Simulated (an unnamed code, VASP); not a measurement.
## H3C2N (liquid acetonitrile at 293 K): VASP beside the unnamed code

Aim: how closely do two programs agree when they are given the same cell, functional and k mesh? Of the first pair: The cell is taken from a series of runs on this material, whose earlier steps may have relaxed, scaled, displaced or heated it; both programs get it as it stands.

Method: plane waves, with VASP 6.6.1 beside it; PBE with D4, in the unnamed code.

### Step 1. The structure

The cell holds 108 atoms: 36 C, 18 N and 54 H. Its edges and angles: a = 11.601 Å, b = 11.601 Å, c = 11.601 Å, α = 90.0°, β = 90.0°, γ = 90.0°. As first built, before any earlier steps moved the atoms or strained the cell (in the runner's words): 18 acetonitrile placed at random, at 0.786 g/cm^3; overlaps pushed apart, then 10 ps at 393 K with MMFF94 bonds, angles, torsions, charges and radii (Halgren, J. Comput. Chem. 17, 490 (1996)) in harmonic and 12-6 forms. Snapshot after 20 ps at 293 K and fixed volume. The density is a measured one.

### Step 2. VASP: single point, PBE with D4, pair 1

A single point takes one fixed geometry, so differences don't come from the geometry; what else differs is listed under the comparison.

Lines of VASP's logs that name or quote its potential files are left out.

Input file INCAR:

```
SYSTEM = H3C2N
PREC = Accurate
ENCUT = 600
EDIFF = 1E-06
NELM = 120
ISMEAR = -1
SIGMA = 0.05
LREAL = Auto
ALGO = Normal
GGA = PE
IVDW = 13
NBANDS = 224
LORBIT = 11
LWAVE = .FALSE.
LCHARG = .FALSE.
ISIF = 2
LASPH = .TRUE.
GGA_COMPAT = .FALSE.
EFERMI = MIDGAP
NCORE = 2
```

Input file POSCAR:

```
H3C2N
1.0
   11.6006200000      0.0000000000      0.0000000000
    0.0000000000     11.6006200000      0.0000000000
    0.0000000000      0.0000000000     11.6006200000
C N H
36 18 54
Direct
    0.8292400000      0.2946600000      0.9383600000
    0.7035700000      0.3244100000      0.9486600000
    0.4710200000      0.0953400000      0.0903500000
    0.5751600000      0.0263600000      0.1131300000
    0.6473000000      0.3135300000      0.2996600000
    0.5304400000      0.3691800000      0.3003900000
    0.8273500000      0.2843500000      0.5873600000
    0.9441500000      0.2640500000      0.5503900000
    0.1269000000      0.9593200000      0.5056600000
    0.0113200000      0.9188700000      0.4883300000
    0.6699600000      0.9810100000      0.4066800000
    0.5535100000      0.0131300000      0.4314400000
    0.9630300000      0.0132100000      0.1465300000
    0.0808400000      0.0185900000      0.1773300000
    0.6588800000      0.6761600000      0.0742900000
    0.5626600000      0.7083400000      0.0011000000
    0.8436900000      0.6236600000      0.3745200000
    0.9634100000      0.6499200000      0.3503800000
    0.1129000000      0.5681000000      0.6501500000
    0.9996300000      0.5405500000      0.6860300000
    0.2129500000      0.6913100000      0.0361200000
    0.1313700000      0.7355300000      0.9441200000
    0.1661200000      0.1712600000      0.9079400000
    0.1566600000      0.2884500000      0.9512500000
    0.6239600000      0.5506800000      0.6575000000
    0.5035700000      0.5783200000      0.6641200000
    0.3388600000      0.2789700000      0.6458500000
    0.4582500000      0.2765800000      0.6031900000
    0.3674700000      0.6847500000      0.3935400000
    0.4903200000      0.6715600000      0.3983000000
[... 72 atom lines left out ...]
    0.3236500000      0.8580200000      0.7564600000
    0.3148800000      0.9676200000      0.6560200000
    0.3812900000      0.8376500000      0.6147300000
    0.8617800000      0.8011600000      0.7775200000
    0.7656500000      0.9022500000      0.8536900000
    0.7582300000      0.8838200000      0.6976100000
```

Input file KPOINTS:

```
Automatic mesh
0
Gamma
1 1 1
0 0 0
```

The projector-augmented-wave data sets are C, N and H (PBE family, release 64).

On the command line:

```console
> mpirun -np 8 vasp_gam
```

Numbers of over 12 decimals in the logs are rounded to 6 here.

Output:

```text
[banner, memory and clock lines left out]
running    8 mpi-ranks, on    1 nodes
[...]
LDA part: xc-table for (Slater+PW92), standard interpolation
 POSCAR, INCAR and KPOINTS ok, starting setup
[...]
entering main loop
       N       E                     dE             d eps       ncg     rms          rms(c)
DAV:   1     0.220841180121E+04    0.22084E+04   -0.14949E+05   464   0.127E+03
DAV:   2    -0.409988382657E+03   -0.26184E+04   -0.24792E+04   584   0.277E+02
DAV:   3    -0.722630670398E+03   -0.31264E+03   -0.30980E+03   560   0.978E+01
DAV:   4    -0.731229282179E+03   -0.85986E+01   -0.85501E+01   560   0.191E+01
[...]
DAV:  17    -0.661859104220E+03    0.15863E-04   -0.10047E-04   560   0.286E-02    0.103E-02
DAV:  18    -0.661859097696E+03    0.65245E-05   -0.21130E-05   560   0.144E-02    0.502E-03
DAV:  19    -0.661859096856E+03    0.83958E-06   -0.83759E-06   520   0.706E-03
   1 F= -.66609623E+03 E0= -.66609623E+03  d E =0.000000E+00
```

From OUTCAR (step 2):

```text
  FREE ENERGIE OF THE ION-ELECTRON SYSTEM (eV)
  ---------------------------------------------------
  free  energy   TOTEN  =      -666.0962263938 eV

  energy  without entropy=     -666.0962263938  energy(sigma->0) =     -666.09622639

[... 1 further part left out ...]
```

The run ends at a pressure of 0.32 GPa, with forces up to 6.2 eV/Å.

### Step 3. The unnamed code: single point, PBE with D4, pair 1

The unnamed code runs on its default PAW (the set named soft_2) files.

The same cell, functional, mesh and smearing now go to the unnamed code, which takes its cutoff from its data sets.

Input file input.yaml:

```yaml
crystal:
  lattice:
    - [11.60062, 0.0, 0.0]
    - [0.0, 11.60062, 0.0]
    - [0.0, 0.0, 11.60062]
  atoms:
    - { symbol: C, position: [0.82924, 0.29466, 0.93836] }
    - { symbol: C, position: [0.70357, 0.32441, 0.94866] }
    - { symbol: "N", position: [0.60658, 0.33376, 0.97125] }
    - { symbol: H, position: [0.86429, 0.27521, 0.02112] }
    - { symbol: H, position: [0.83865, 0.21391, 0.89205] }
    - { symbol: H, position: [0.87698, 0.36271, 0.90005] }
    - { symbol: C, position: [0.47102, 0.09534, 0.09035] }
    - { symbol: C, position: [0.57516, 0.02636, 0.11313] }
    - { symbol: "N", position: [0.66764, 0.99592, 0.13664] }
    - { symbol: H, position: [0.48199, 0.17128, 0.03632] }
    - { symbol: H, position: [0.4066, 0.04596, 0.03999] }
    - { symbol: H, position: [0.43733, 0.1276, 0.17292] }
    - { symbol: C, position: [0.6473, 0.31353, 0.29966] }
    - { symbol: C, position: [0.53044, 0.36918, 0.30039] }
    - { symbol: "N", position: [0.44008, 0.41289, 0.29909] }
    - { symbol: H, position: [0.70876, 0.37265, 0.34494] }
    - { symbol: H, position: [0.64948, 0.22827, 0.33764] }
    - { symbol: H, position: [0.67417, 0.30654, 0.20872] }
    - { symbol: C, position: [0.82735, 0.28435, 0.58736] }
    - { symbol: C, position: [0.94415, 0.26405, 0.55039] }
    - { symbol: "N", position: [0.04209, 0.25545, 0.52523] }
    - { symbol: H, position: [0.79211, 0.37184, 0.58629] }
    - { symbol: H, position: [0.76898, 0.23232, 0.54331] }
    - { symbol: H, position: [0.82931, 0.2512, 0.67277] }
    - { symbol: C, position: [0.1269, 0.95932, 0.50566] }
    - { symbol: C, position: [0.01132, 0.91887, 0.48833] }
    - { symbol: "N", position: [0.91944, 0.88176, 0.4722] }
    - { symbol: H, position: [0.19244, 0.90487, 0.46606] }
    - { symbol: H, position: [0.13943, 0.05008, 0.47642] }
    - { symbol: H, position: [0.14955, 0.9585, 0.59997] }
    - { symbol: C, position: [0.66996, 0.98101, 0.40668] }
    - { symbol: C, position: [0.55351, 0.01313, 0.43144] }
    - { symbol: "N", position: [0.45514, 0.03353, 0.44082] }
    - { symbol: H, position: [0.71736, 0.05066, 0.36414] }
    - { symbol: H, position: [0.71942, 0.96048, 0.48564] }
    - { symbol: H, position: [0.66914, 0.91162, 0.34582] }
    - { symbol: C, position: [0.96303, 0.01321, 0.14653] }
    - { symbol: C, position: [0.08084, 0.01859, 0.17733] }
    - { symbol: "N", position: [0.17891, 0.01699, 0.1926] }
    - { symbol: H, position: [0.92989, 0.10065, 0.13728] }
    - { symbol: H, position: [0.95895, 0.96286, 0.06872] }
    - { symbol: H, position: [0.91639, 0.96078, 0.21413] }
    - { symbol: C, position: [0.65888, 0.67616, 0.07429] }
    - { symbol: C, position: [0.56266, 0.70834, 0.0011] }
    - { symbol: "N", position: [0.48566, 0.74669, 0.9482] }
    - { symbol: H, position: [0.68933, 0.74831, 0.12629] }
    - { symbol: H, position: [0.63198, 0.61042, 0.14081] }
    - { symbol: H, position: [0.73661, 0.64517, 0.03651] }
    - { symbol: C, position: [0.84369, 0.62366, 0.37452] }
    - { symbol: C, position: [0.96341, 0.64992, 0.35038] }
    - { symbol: "N", position: [0.06188, 0.66503, 0.33802] }
    - { symbol: H, position: [0.82434, 0.6329, 0.46672] }
    - { symbol: H, position: [0.78214, 0.68518, 0.33414] }
    - { symbol: H, position: [0.81092, 0.53863, 0.35011] }
    - { symbol: C, position: [0.1129, 0.5681, 0.65015] }
    - { symbol: C, position: [0.99963, 0.54055, 0.68603] }
    - { symbol: "N", position: [0.9054, 0.5193, 0.7099] }
    - { symbol: H, position: [0.12488, 0.66457, 0.64888] }
    - { symbol: H, position: [0.17631, 0.53647, 0.70871] }
    - { symbol: H, position: [0.13144, 0.53359, 0.56882] }
    - { symbol: C, position: [0.21295, 0.69131, 0.03612] }
    - { symbol: C, position: [0.13137, 0.73553, 0.94412] }
    - { symbol: "N", position: [0.06983, 0.77462, 0.87928] }
    - { symbol: H, position: [0.16849, 0.63741, 0.10292] }
    - { symbol: H, position: [0.28654, 0.6426, 0.99904] }
    - { symbol: H, position: [0.24899, 0.77063, 0.07678] }
    - { symbol: C, position: [0.16612, 0.17126, 0.90794] }
    - { symbol: C, position: [0.15666, 0.28845, 0.95125] }
    - { symbol: "N", position: [0.12525, 0.37317, 0.98847] }
    - { symbol: H, position: [0.16712, 0.17166, 0.81138] }
    - { symbol: H, position: [0.24932, 0.13939, 0.93267] }
    - { symbol: H, position: [0.10177, 0.11218, 0.94231] }
    - { symbol: C, position: [0.62396, 0.55068, 0.6575] }
    - { symbol: C, position: [0.50357, 0.57832, 0.66412] }
    - { symbol: "N", position: [0.40677, 0.60144, 0.65827] }
    - { symbol: H, position: [0.63582, 0.5026, 0.57346] }
    - { symbol: H, position: [0.67485, 0.63201, 0.65451] }
    - { symbol: H, position: [0.65732, 0.50782, 0.73297] }
    - { symbol: C, position: [0.33886, 0.27897, 0.64585] }
    - { symbol: C, position: [0.45825, 0.27658, 0.60319] }
    - { symbol: "N", position: [0.5502, 0.2641, 0.5607] }
    - { symbol: H, position: [0.32596, 0.20548, 0.69965] }
    - { symbol: H, position: [0.31226, 0.35934, 0.68791] }
    - { symbol: H, position: [0.28608, 0.26841, 0.57219] }
    - { symbol: C, position: [0.36747, 0.68475, 0.39354] }
    - { symbol: C, position: [0.49032, 0.67156, 0.3983] }
    - { symbol: "N", position: [0.58998, 0.66772, 0.40682] }
    - { symbol: H, position: [0.33842, 0.7464, 0.46248] }
    - { symbol: H, position: [0.35072, 0.72348, 0.30379] }
    - { symbol: H, position: [0.33352, 0.59531, 0.39717] }
    - { symbol: C, position: [0.18013, 0.384, 0.26268] }
    - { symbol: C, position: [0.0597, 0.34906, 0.25623] }
    - { symbol: "N", position: [0.96227, 0.32634, 0.25157] }
    - { symbol: H, position: [0.23089, 0.31797, 0.21663] }
    - { symbol: H, position: [0.1845, 0.46531, 0.22043] }
    - { symbol: H, position: [0.21612, 0.38475, 0.34864] }
    - { symbol: C, position: [0.37109, 0.9, 0.68753] }
    - { symbol: C, position: [0.48412, 0.94208, 0.71229] }
    - { symbol: "N", position: [0.56894, 0.991, 0.72881] }
    - { symbol: H, position: [0.32365, 0.85802, 0.75646] }
    - { symbol: H, position: [0.31488, 0.96762, 0.65602] }
    - { symbol: H, position: [0.38129, 0.83765, 0.61473] }
    - { symbol: C, position: [0.81966, 0.88405, 0.77142] }
    - { symbol: C, position: [0.90141, 0.97629, 0.76661] }
    - { symbol: "N", position: [0.96283, 0.05288, 0.7505] }
    - { symbol: H, position: [0.86178, 0.80116, 0.77752] }
    - { symbol: H, position: [0.76565, 0.90225, 0.85369] }
    - { symbol: H, position: [0.75823, 0.88382, 0.69761] }
kpoints:
  mp_grid: { grid: [1, 1, 1] }
hamiltonian:
  xc: pbe
  dispersion: d4
scf:
  occupations: { method: fermi_dirac, width: 0.05 }
output:
  forces: true
  stress: true
  populations: true
  dos:
    method: { smearing: { sigma: 0.15 } }
    de: 0.1
    projected: { site_lists: { C: [C], H: [H], "N": ["N"] } }
  eigenvalues: true
```

On the command line:

```console
> dft run input.yaml --threads 4 --pin off --max-ram 8192MiB --backend cpu --events-out ev --progress --plain --runs-dir out
```

Output:

```text
Engine: dft, aarch64-unknown-linux-gnu
Pseudopotentials: kind: paw
Pseudopotential: C, paw, valence charge 4, recommended cutoff 420 eV (normal), C.paw
Pseudopotential: N, paw, valence charge 5, recommended cutoff 420 eV (normal), N.paw
Pseudopotential: H, paw, valence charge 1, recommended cutoff 420 eV (normal), H.paw
Functional definition: PBE
  parameter kappa = 0.804
  parameter beta = 0.066725
  exchange = pbe_x(kappa = kappa, mu = beta*pi^2/3)
  correlation = pbe_c(beta = beta)
Crystal: 108 atoms, lattice volume = 1561.146 Å³
Basis set: ecut = 420 eV, 30551 PW (Γ), exchange–correlation on 160×160×160 points (8 copies of the dense FFT grid, shifted against one another)
Bands: 252, of which v1, the nominal top of the filled ones, is band 144 counted from 1 (143 counted from 0)
Symmetry: 1 space group operations
Space group: P1 (ITA 1), of the structure as read, at distance tolerance 1.2e-4 Å
k-points: 1
Non-local potential: C, projectors of the file, l = 0: 2, l = 1: 2, l = 2: 1
Non-local potential: N, projectors of the file, l = 0: 2, l = 1: 2, l = 2: 1
Non-local potential: H, projectors of the file, l = 0: 2, l = 1: 1
PAW form: soft (Blöchl's): semilocal exchange-correlation on the pseudo side does not see the compensation charge
PAW one-centre angular grid: C, 110 points (default); XC on 64 Gauss nodes
PAW one-centre angular grid: N, 110 points (default); XC on 64 Gauss nodes
PAW one-centre angular grid: H, 110 points (default); XC on 64 Gauss nodes
Initial density: superposition of atomic densities (neutral atoms: chi_scale 0, normalization atom), corrected by the library's trained network
Initial wavefunctions: pseudopotential atomic-orbital guess
Functional: x = pbe(κ = 0.804, μ = 0.219515), c = pbe(β = 0.066725)
SCF iter   1: F=—  HF=-16803.833478 eV  |F-HF|=—  |Δ(HF+E_count)|=         —  Δρ=3.27e-3  dr2=2.07e-1  ethr=1.77e-3  ⟨swp⟩=6.0  Hψ=1141  notcnv=0  defer=38
preconditioner: auto → Resta (q_TF=auto, 2.058 Å⁻¹)  ε∞=2.3  [insulator: Δε(μ)=6.096 eV  Ē_g=14.130 eV  σ=0.050 eV  W_gap=1.00  n_scr=250 (ndim 8)  ℏωp=15.9 eV  f_vac=0.267  D(μ)=0.00/eV (n_scr^D=0)  ε∞_Penn≈2.3]
SCF iter   2: F=—  HF=-16803.881945 eV  |F-HF|=—  |Δ(HF+E_count)|=   4.85e-2  Δρ=1.97e-3  dr2=6.96e-2  ethr=7.19e-5  ⟨swp⟩=2.0  Hψ=439  notcnv=0  defer=102
SCF iter   3: F=—  HF=-16803.889709 eV  |F-HF|=—  |Δ(HF+E_count)|=   7.76e-3  Δρ=9.53e-4  dr2=2.27e-2  ethr=2.42e-5  ⟨swp⟩=2.0  Hψ=299  notcnv=0  defer=102
SCF iter   4: F=—  HF=-16803.894331 eV  |F-HF|=—  |Δ(HF+E_count)|=   4.62e-3  Δρ=3.30e-4  dr2=3.08e-3  ethr=7.90e-6  ⟨swp⟩=2.0  Hψ=205  notcnv=0  defer=102
SCF iter   5: F=—  HF=-16803.894238 eV  |F-HF|=—  |Δ(HF+E_count)|=   9.35e-5  Δρ=2.27e-4  dr2=1.08e-3  ethr=1.07e-6  ⟨swp⟩=2.0  Hψ=286  notcnv=0  defer=102
SCF iter   6: F=—  HF=-16803.894050 eV  |F-HF|=—  |Δ(HF+E_count)|=   1.88e-4  Δρ=6.76e-5  dr2=9.24e-5  ethr=3.75e-7  ⟨swp⟩=2.0  Hψ=293  notcnv=0  defer=102
SCF iter   7: F=—  HF=-16803.894395 eV  |F-HF|=—  |Δ(HF+E_count)|=   3.46e-4  Δρ=2.37e-5  dr2=1.19e-5  ethr=3.21e-8  ⟨swp⟩=2.0  Hψ=360  notcnv=0  defer=102
SCF iter   8: F=—  HF=-16803.894395 eV  |F-HF|=—  |Δ(HF+E_count)|=   3.98e-8  Δρ=1.96e-5  dr2=7.50e-6  ethr=4.12e-9  ⟨swp⟩=2.0  Hψ=294  notcnv=0  defer=102
SCF iter   9: F=—  HF=-16803.894394 eV  |F-HF|=—  |Δ(HF+E_count)|=   1.27e-6  Δρ=4.05e-6  dr2=3.76e-7  ethr=2.60e-9  ⟨swp⟩=2.0  Hψ=293  notcnv=0  defer=102
SCF iter  10: F=-16803.894394 eV  HF=-16803.894394 eV  |F-HF|=3.93e-9  |Δ(HF+E_count)|=   2.49e-8  Δρ=1.74e-6  dr2=6.16e-8  ethr=3.47e-11  ⟨swp⟩=14.0  Hψ=1657  notcnv=0
SCF 1 converged in 10 iterations: F = -16803.894394 eV  dr2 = 6.16e-8
  greatest PAW one-centre occupation: 0.845 electrons in one spin orbital (limit 2), on the N atom at site 68 (counted from 0), in its partial waves of l = 0
SCF converged after 10 iterations
Free energy (F): -16803.894394 eV
Harris-Foulkes:  -16803.894394 eV  (|F-HF|=3.93e-9)
Internal energy: -16803.894394 eV  (E = F + TS)
E sigma→0 (E₀):  -16803.894394 eV
Fermi energy:    -0.612611 eV
--- Per-component energies (eV) ---
  E_band       = -2528.116706
  E_kinetic    = 6247.966729
  E_local      = -18661.949397  (includes V_loc(G=0)·N_el)
  E_nonlocal   = 1945.272731
  E_hartree    = 6314.505185
  E_xc         = -3238.291692
  E_vxc        = -4057.168278  (∫ρ·V_xc dr)
  E_paw        = -5900.987544  (= ΣΔE_a)
  E_vpaw       = -631.176832  (= ΣTr[D̂ρ^β])
  E_aug_tail   = -0.070751  (compensation charges beyond the density's cutoff)
  E_ewald      = -3506.100012
  E_disp       = -4.239644  (pairwise vdW)
  E_smearing   = -0.000000  (= −TS)
  E_closure    = -0.000000  (closes the sum)
  Σ components = -16803.894394   (vs F -16803.894394, Δ=0.00e0)
--- Forces (eV/Å), atoms counted from 1 ---
  atom   1  C     -2.06323326    -0.23905707    -0.14120468
  atom   2  C      1.62250312    -0.83229620     0.39258507
[...]
atom  42  H      0.14579367     0.82009440    -0.58038629
  atom  43  C     -0.78603512    -0.56688714     1.78020484
  atom  44  C     -0.22396916     0.71393980    -0.39362228
  atom  45  N      0.72917798    -0.58127640     0.45335360
  atom  46  H     -0.31176701     0.61562920     0.02488350
  atom  47  H      0.03554618     0.42679093    -0.73532008
  atom  48  H      0.55384811    -0.56171024    -1.13722808
  atom  49  C     -0.95375939     0.76890115     0.04112319
  atom  50  C      0.09153733    -0.62535784     0.12342721
  atom  51  N     -0.23378938     0.04714328    -0.14419281
  atom  52  H      0.28585907     0.06634718     0.05345964
  atom  53  H      0.57601855    -0.14740165     0.09841697
  atom  54  H      0.61118489    -0.22163181    -0.25627960
  atom  55  C      0.34255637     2.11286193     0.79476800
  atom  56  C     -0.31372668    -0.03631507    -0.07210779
  atom  57  N     -0.82820577    -0.14626256     0.37696763
  atom  58  H     -0.16846481    -0.84407600    -0.09706222
  atom  59  H      0.68608923    -0.39623272     0.79259020
  atom  60  H      0.25853257    -0.59078509    -1.72742121
  atom  61  C     -0.52851289     0.59875770    -0.49411398
  atom  62  C      3.34207989    -2.27015684     3.82077751
  atom  63  N     -2.30510893     1.43556641    -2.55771017
[...]
atom 101  H      0.07422674     0.57087489    -0.21612366
  atom 102  H     -0.28264262     0.21721460     0.53333875
  atom 103  C     -1.74430011     0.35162801     1.42560022
  atom 104  C     -0.39296357    -0.44958946    -0.81034882
  atom 105  N      0.69705318     0.84851342     0.21037417
  atom 106  H      0.30648470    -0.41014177     0.17368424
  atom 107  H      0.67429455    -0.63162460    -1.32175357
  atom 108  H      0.47870027     0.25236503     0.39873551
  max |Σ_I F_I| component: 1.38e-4 eV/Å
--- Stress (GPa, compression-positive) ---
        0.232542       0.418273       0.303491
        0.418273       0.142360       0.012633
        0.303491       0.012634       0.128507
  P = ⅓ Tr σ = 0.1678 GPa (1.678 kbar)
--- Band table (eV) ---
  k-point 0: bands = [... 140 lower, -3.8326, -3.7822, -3.6409, -3.5979, 2.3535, 2.7057, 2.8081, 2.8361, ... 104 higher]
--- Löwdin populations: 108 sites ---
  site symbol       q [e]
     0      C      4.5015
     1      C      3.7815
     2      N      5.2116
     3      H      0.7480
     4      H      0.7542
     5      H      0.7383
     6      C      4.4876
     7      C      3.7635
     8      N      5.2304
     9      H      0.7447
    10      H      0.7651
    11      H      0.7450
    12      C      4.4553
    13      C      3.7690
    14      N      5.2229
    15      H      0.7770
    16      H      0.7654
    17      H      0.7581
    18      C      4.4991
    19      C      3.7557
    20      N      5.2419
    21      H      0.7659
    22      H      0.7416
    23      H      0.7417
[...]
100      H      0.7741
   101      H      0.7738
   102      C      4.4683
   103      C      3.7557
   104      N      5.2425
   105      H      0.7471
   106      H      0.7684
   107      H      0.7587
  spilling = 0.016294 (of n_electrons = 288.000000)
```

It took 17 s on 4 threads of Arm Neoverse V1, shared host; peak memory 1.5 GiB.

### Step 4. Comparison

Known differences besides the potentials themselves: the cutoff is 420 eV in the unnamed code and 600 eV in VASP (PREC = Accurate, projectors in real space). Total energies have different zeros and are not compared.

Compared:

```csv
quantity,unnamed code,VASP,difference
pressure (GPa),0.17,0.32,-0.15
gap on the k mesh (eV),5.951,5.964,-0.012
```

Forces on 7 of the 108 atoms, those with the largest forces and the largest differences (eV/Å; atoms numbered as in POSCAR):

```csv
atom,"unnamed code x, y, z","VASP x, y, z"
C8,"1.958, 0.820, -0.871","1.661, 0.847, -0.791"
C19,"0.343, 2.113, 0.795","0.325, 2.101, 0.797"
C22,"3.342, -2.270, 3.821","3.722, -2.509, 4.221"
C24,"-0.206, -3.411, -1.208","-0.028, -3.907, -1.425"
N47,"-2.305, 1.436, -2.558","-2.679, 1.672, -2.952"
N48,"-0.607, 3.377, 1.241","-0.786, 3.870, 1.456"
N50,"-2.153, 0.577, 1.197","-1.890, 0.542, 1.076"
```

The forces differ by 137 meV/Å r.m.s., which is 16.3 % of the r.m.s. force of 0.843 eV/Å (both taken over all components). A gap on the mesh is an upper bound, since the band edges may lie between its points.

(Continued in part 2 of 3.)

[Lines on the potential files, build, host, timing and source positions are cut from VASP's logs without a mark.]

[Logs are printed without paths, hosts, clocks, repeated set-up lines and the standing remarks that a program may print on its own settings, such as how far it seeks lower states.]

[Hosts, paths, dates, database ids (printed as entryN), source tags and the programs' standing remarks are cut or masked in the printed files.]

[VASP runs that did not converge can be left out without a line of their own.]

[The MMFF94 radii named for the starting cell were scaled by 0.96; in molecules described by MMFF94, hydrogen bound to N, O or S took a small fixed 12-6 site in their place.]
